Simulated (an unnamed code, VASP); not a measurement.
# Cross-check of GaAs between VASP and the unnamed code, part 2 of 2

Aim: how closely do two programs agree when they are given the same cell, functional and k mesh? The structure shown is the end of the unnamed-code relaxation below.

VASP 6.6.1 and the unnamed code.

So far. Step 6 (VASP: single point, PBE, pair 2): The run ends at a pressure of -0.82 GPa, with forces up to 0.0020 eV/Å.

## (7) Side by side

What differs besides the data sets and the points named for the pairs above, as far as they apply: the data sets hold 28 valence electrons in the unnamed code (on its PAW soft_1 files) and 18 in VASP. Total energies have different zeros and are not compared.

The two programs side by side:

```
              quantity  unnamed  VASP  difference
        pressure (GPa)   -0.95  -0.82       -0.13
gap on the k mesh (eV)   0.091  0.090      +0.001
```

A gap on the mesh is an upper bound, since the band edges may lie between its points.

## (8) the unnamed code: relaxation, PBE

This run makes the geometry at which the two programs are then compared. The cell compared in this pair holds 48.48 Å³, against 48.23 Å³ for the pair before.

The structure compared here is the end of the unnamed-code relaxation.

Input file input.yaml:

```yaml
crystal:
  lattice:
    - [0.0577719927, 2.930093075, 2.8369898459]
    - [2.930093075, 0.0577719927, 2.8369898459]
    - [2.9878650676, 2.9878650676, 0.0]
  atoms:
    - { symbol: Ga, position: [-0.0018415022, -0.0018415022, 0.0018415022] }
    - { symbol: As, position: [0.7518415022, 0.7518415022, 0.7481584978] }
  conventional_axes: [[0, 0, 1], [1, -1, 0], [1, 1, -1]]
kpoints:
  mp_grid: { grid: [12, 12, 12] }
hamiltonian:
  xc: pbe
  pseudopotentials: { kind: paw, paw: { folder: soft_1 } }
scf:
  occupations: { method: gaussian, width: 0.02 }
output:
  forces: true
  stress: true
  eigenvalues: true
relax:
  adjacent_minimum: "off"
  f_tol: 0.001
  max_steps: 60
  cell: { stress_tol: 0.01, fix: [a, angles] }
```

Run with:

```sh
$ dft run input.yaml --threads 4 --pin off --max-ram 10240MiB --backend cpu --events-out ev --progress --plain --runs-dir out
```

Numbers of over 12 decimals in the logs are rounded to 6 here.

What it wrote:

```text
[...]
Crystal: 2 atoms, lattice volume = 48.695 Å³
Basis set: ecut = 420 eV, 937 PW (Γ), exchange–correlation on 60×60×60 points (8 copies of the dense FFT grid, shifted against one another)
Bands: 18, of which v1, the nominal top of the filled ones, is band 14 counted from 1 (13 counted from 0)
Symmetry: 4 space group operations
[...]
k-points: 280 of 1728 (time reversal used)
[...]
--- Relaxed structure (3 steps of the walk, 3 accepted, 1 SCFs on fresh bases) ---
[...]
cell:  # Å, volume = 48.4835 Å³
    - [0.057809, 2.930057, 2.824758]
    - [2.930057, 0.057809, 2.824758]
    - [2.9878650676, 2.9878650676, -5.265880674268887e-11]
  atoms:
    - { symbol: Ga, position: [-0.00242649, -0.00242649, 0.00242649] }
    - { symbol: As, position: [0.752426, 0.752426, 0.747574] }
[key lines of the parts left out:]
SCF converged after 6 iterations
Free energy (F): -8639.850629 eV
Fermi energy:    7.125490 eV
P = ⅓ Tr σ = -1.2329 GPa (-12.329 kbar)
```

It took 21 s on 4 threads of Arm Neoverse V2, shared host; peak memory 0.59 GiB.

## (9) VASP: single point, PBE, pair 3

The same cell, functional, mesh and smearing now go to VASP, with its own data sets.

Input file INCAR:

```
SYSTEM = GaAs
PREC = Accurate
ENCUT = 500
EDIFF = 1E-06
NELM = 120
ISMEAR = 0
SIGMA = 0.02
LREAL = .FALSE.
ALGO = Normal
GGA = PE
NBANDS = 15
LORBIT = 11
LWAVE = .FALSE.
LCHARG = .FALSE.
ISIF = 2
LASPH = .TRUE.
GGA_COMPAT = .FALSE.
EFERMI = MIDGAP
KPAR = 2
```

Input file POSCAR:

```
GaAs
1.0
    0.0578085465      2.9300565211      2.8247582938
    2.9300565211      0.0578085465      2.8247582938
    2.9878650676      2.9878650676     -0.0000000001
Ga As
1 1
Direct
    0.9975735055      0.9975735055      0.0024264945
    0.7524264945      0.7524264945      0.7475735055
```

Input file KPOINTS:

```
Automatic mesh
0
Gamma
12 12 12
0 0 0
```

PAW data sets: Ga_d and As (PBE family, release 64).

Run with:

```sh
$ mpirun -np 2 vasp_std
```

What it wrote:

```text
[... set-up lines as in an earlier step ...]
 entering main loop
       N       E                     dE             d eps       ncg     rms          rms(c)
DAV:   1     0.812726261931E+02    0.81273E+02   -0.88257E+03  8591   0.156E+03
DAV:   2    -0.199674329514E+01   -0.83269E+02   -0.79701E+02  9541   0.306E+02
DAV:   3    -0.830005549578E+01   -0.63033E+01   -0.62796E+01 10164   0.681E+01
DAV:   4    -0.840064308108E+01   -0.10059E+00   -0.10056E+00 10174   0.968E+00
[...]
DAV:  10    -0.825464236820E+01   -0.64716E-04   -0.68474E-05 10833   0.770E-02    0.289E-02
DAV:  11    -0.825469622559E+01   -0.53857E-04   -0.78609E-05  9730   0.678E-02    0.358E-03
DAV:  12    -0.825469667602E+01   -0.45043E-06   -0.14864E-06  8909   0.167E-02
   1 F= -.82546967E+01 E0= -.82546967E+01  d E =-.931259E-08
```

From OUTCAR (step 9):

```text
  Total       -0.5206533     -0.5206533      0.0391789     -0.5604563      0.0000000      0.0000000
  in kB      -17.2054088    -17.2054088      1.2946986    -18.5207317      0.0000000      0.0000000
  external PRESSURE =     -11.0387064 kB  Pullay stress =       0.0000000 kB

 POSITION                                       TOTAL-FORCE (eV/Angst)
 -----------------------------------------------------------------------------------
      2.98787      2.98787      5.63581        -0.000000     -0.000000     -0.002030
      4.48180      4.48180      4.25085         0.000000      0.000000      0.002030
 -----------------------------------------------------------------------------------
    total drift:                               -0.000004     -0.000004     -0.000749

  FREE ENERGIE OF THE ION-ELECTRON SYSTEM (eV)
  ---------------------------------------------------
  free  energy   TOTEN  =        -8.2546966760 eV

  energy  without entropy=       -8.2546966667  energy(sigma->0) =       -8.25469667

[... 1 part as in an earlier step ...]

[... 2 further parts left out ...]
[key lines of the parts left out:]
E-fermi :   3.4010
```

The run ends at a pressure of -1.10 GPa, with forces up to 0.0020 eV/Å.

## (10) Comparison

What differs besides the data sets and the points named for the pairs above, as far as they apply: the data sets hold 28 valence electrons in the unnamed code (on its PAW soft_1 files) and 18 in VASP. Total energies have different zeros and are not compared.

Compared:

```
              quantity  unnamed  VASP  difference
        pressure (GPa)   -1.23  -1.10       -0.13
gap on the k mesh (eV)   0.109  0.108      +0.001
```

A gap on the mesh is an upper bound, since the band edges may lie between its points.

## (11) What came out

```json
{
 "difference in gap on the k mesh (single point, PBE, pair 1)": "6.5e-4 eV",
 "difference in gap on the k mesh (single point, PBE, pair 2)": "8.5e-4 eV",
 "difference in gap on the k mesh (single point, PBE, pair 3)": "8.7e-4 eV"
}
```

In words: The difference in gap on the k mesh is 8.7e-4 eV (single point, PBE, pair 3), within the 0.08 eV picked in this series as the mark of a large difference. The data sets hold unlike numbers of valence electrons (28 in the unnamed code and 18 in VASP), so part of the differences may come from the potentials. 2 further pairs of this series are not shown here. Such differences can come from data sets, numerical settings and the points named under the comparisons, not from the functional's error against experiment.

[Lines on the potential files, build, host, timing and source positions are cut from VASP's logs without a mark.]

[Logs are printed without paths, hosts, clocks, repeated set-up lines and the standing remarks that a program may print on its own settings, such as how far it seeks lower states.]

[Hosts, paths, dates, database ids (printed as entryN), source tags and the programs' standing remarks are cut or masked in the printed files.]

[VASP runs that did not converge can be left out without a line of their own.]
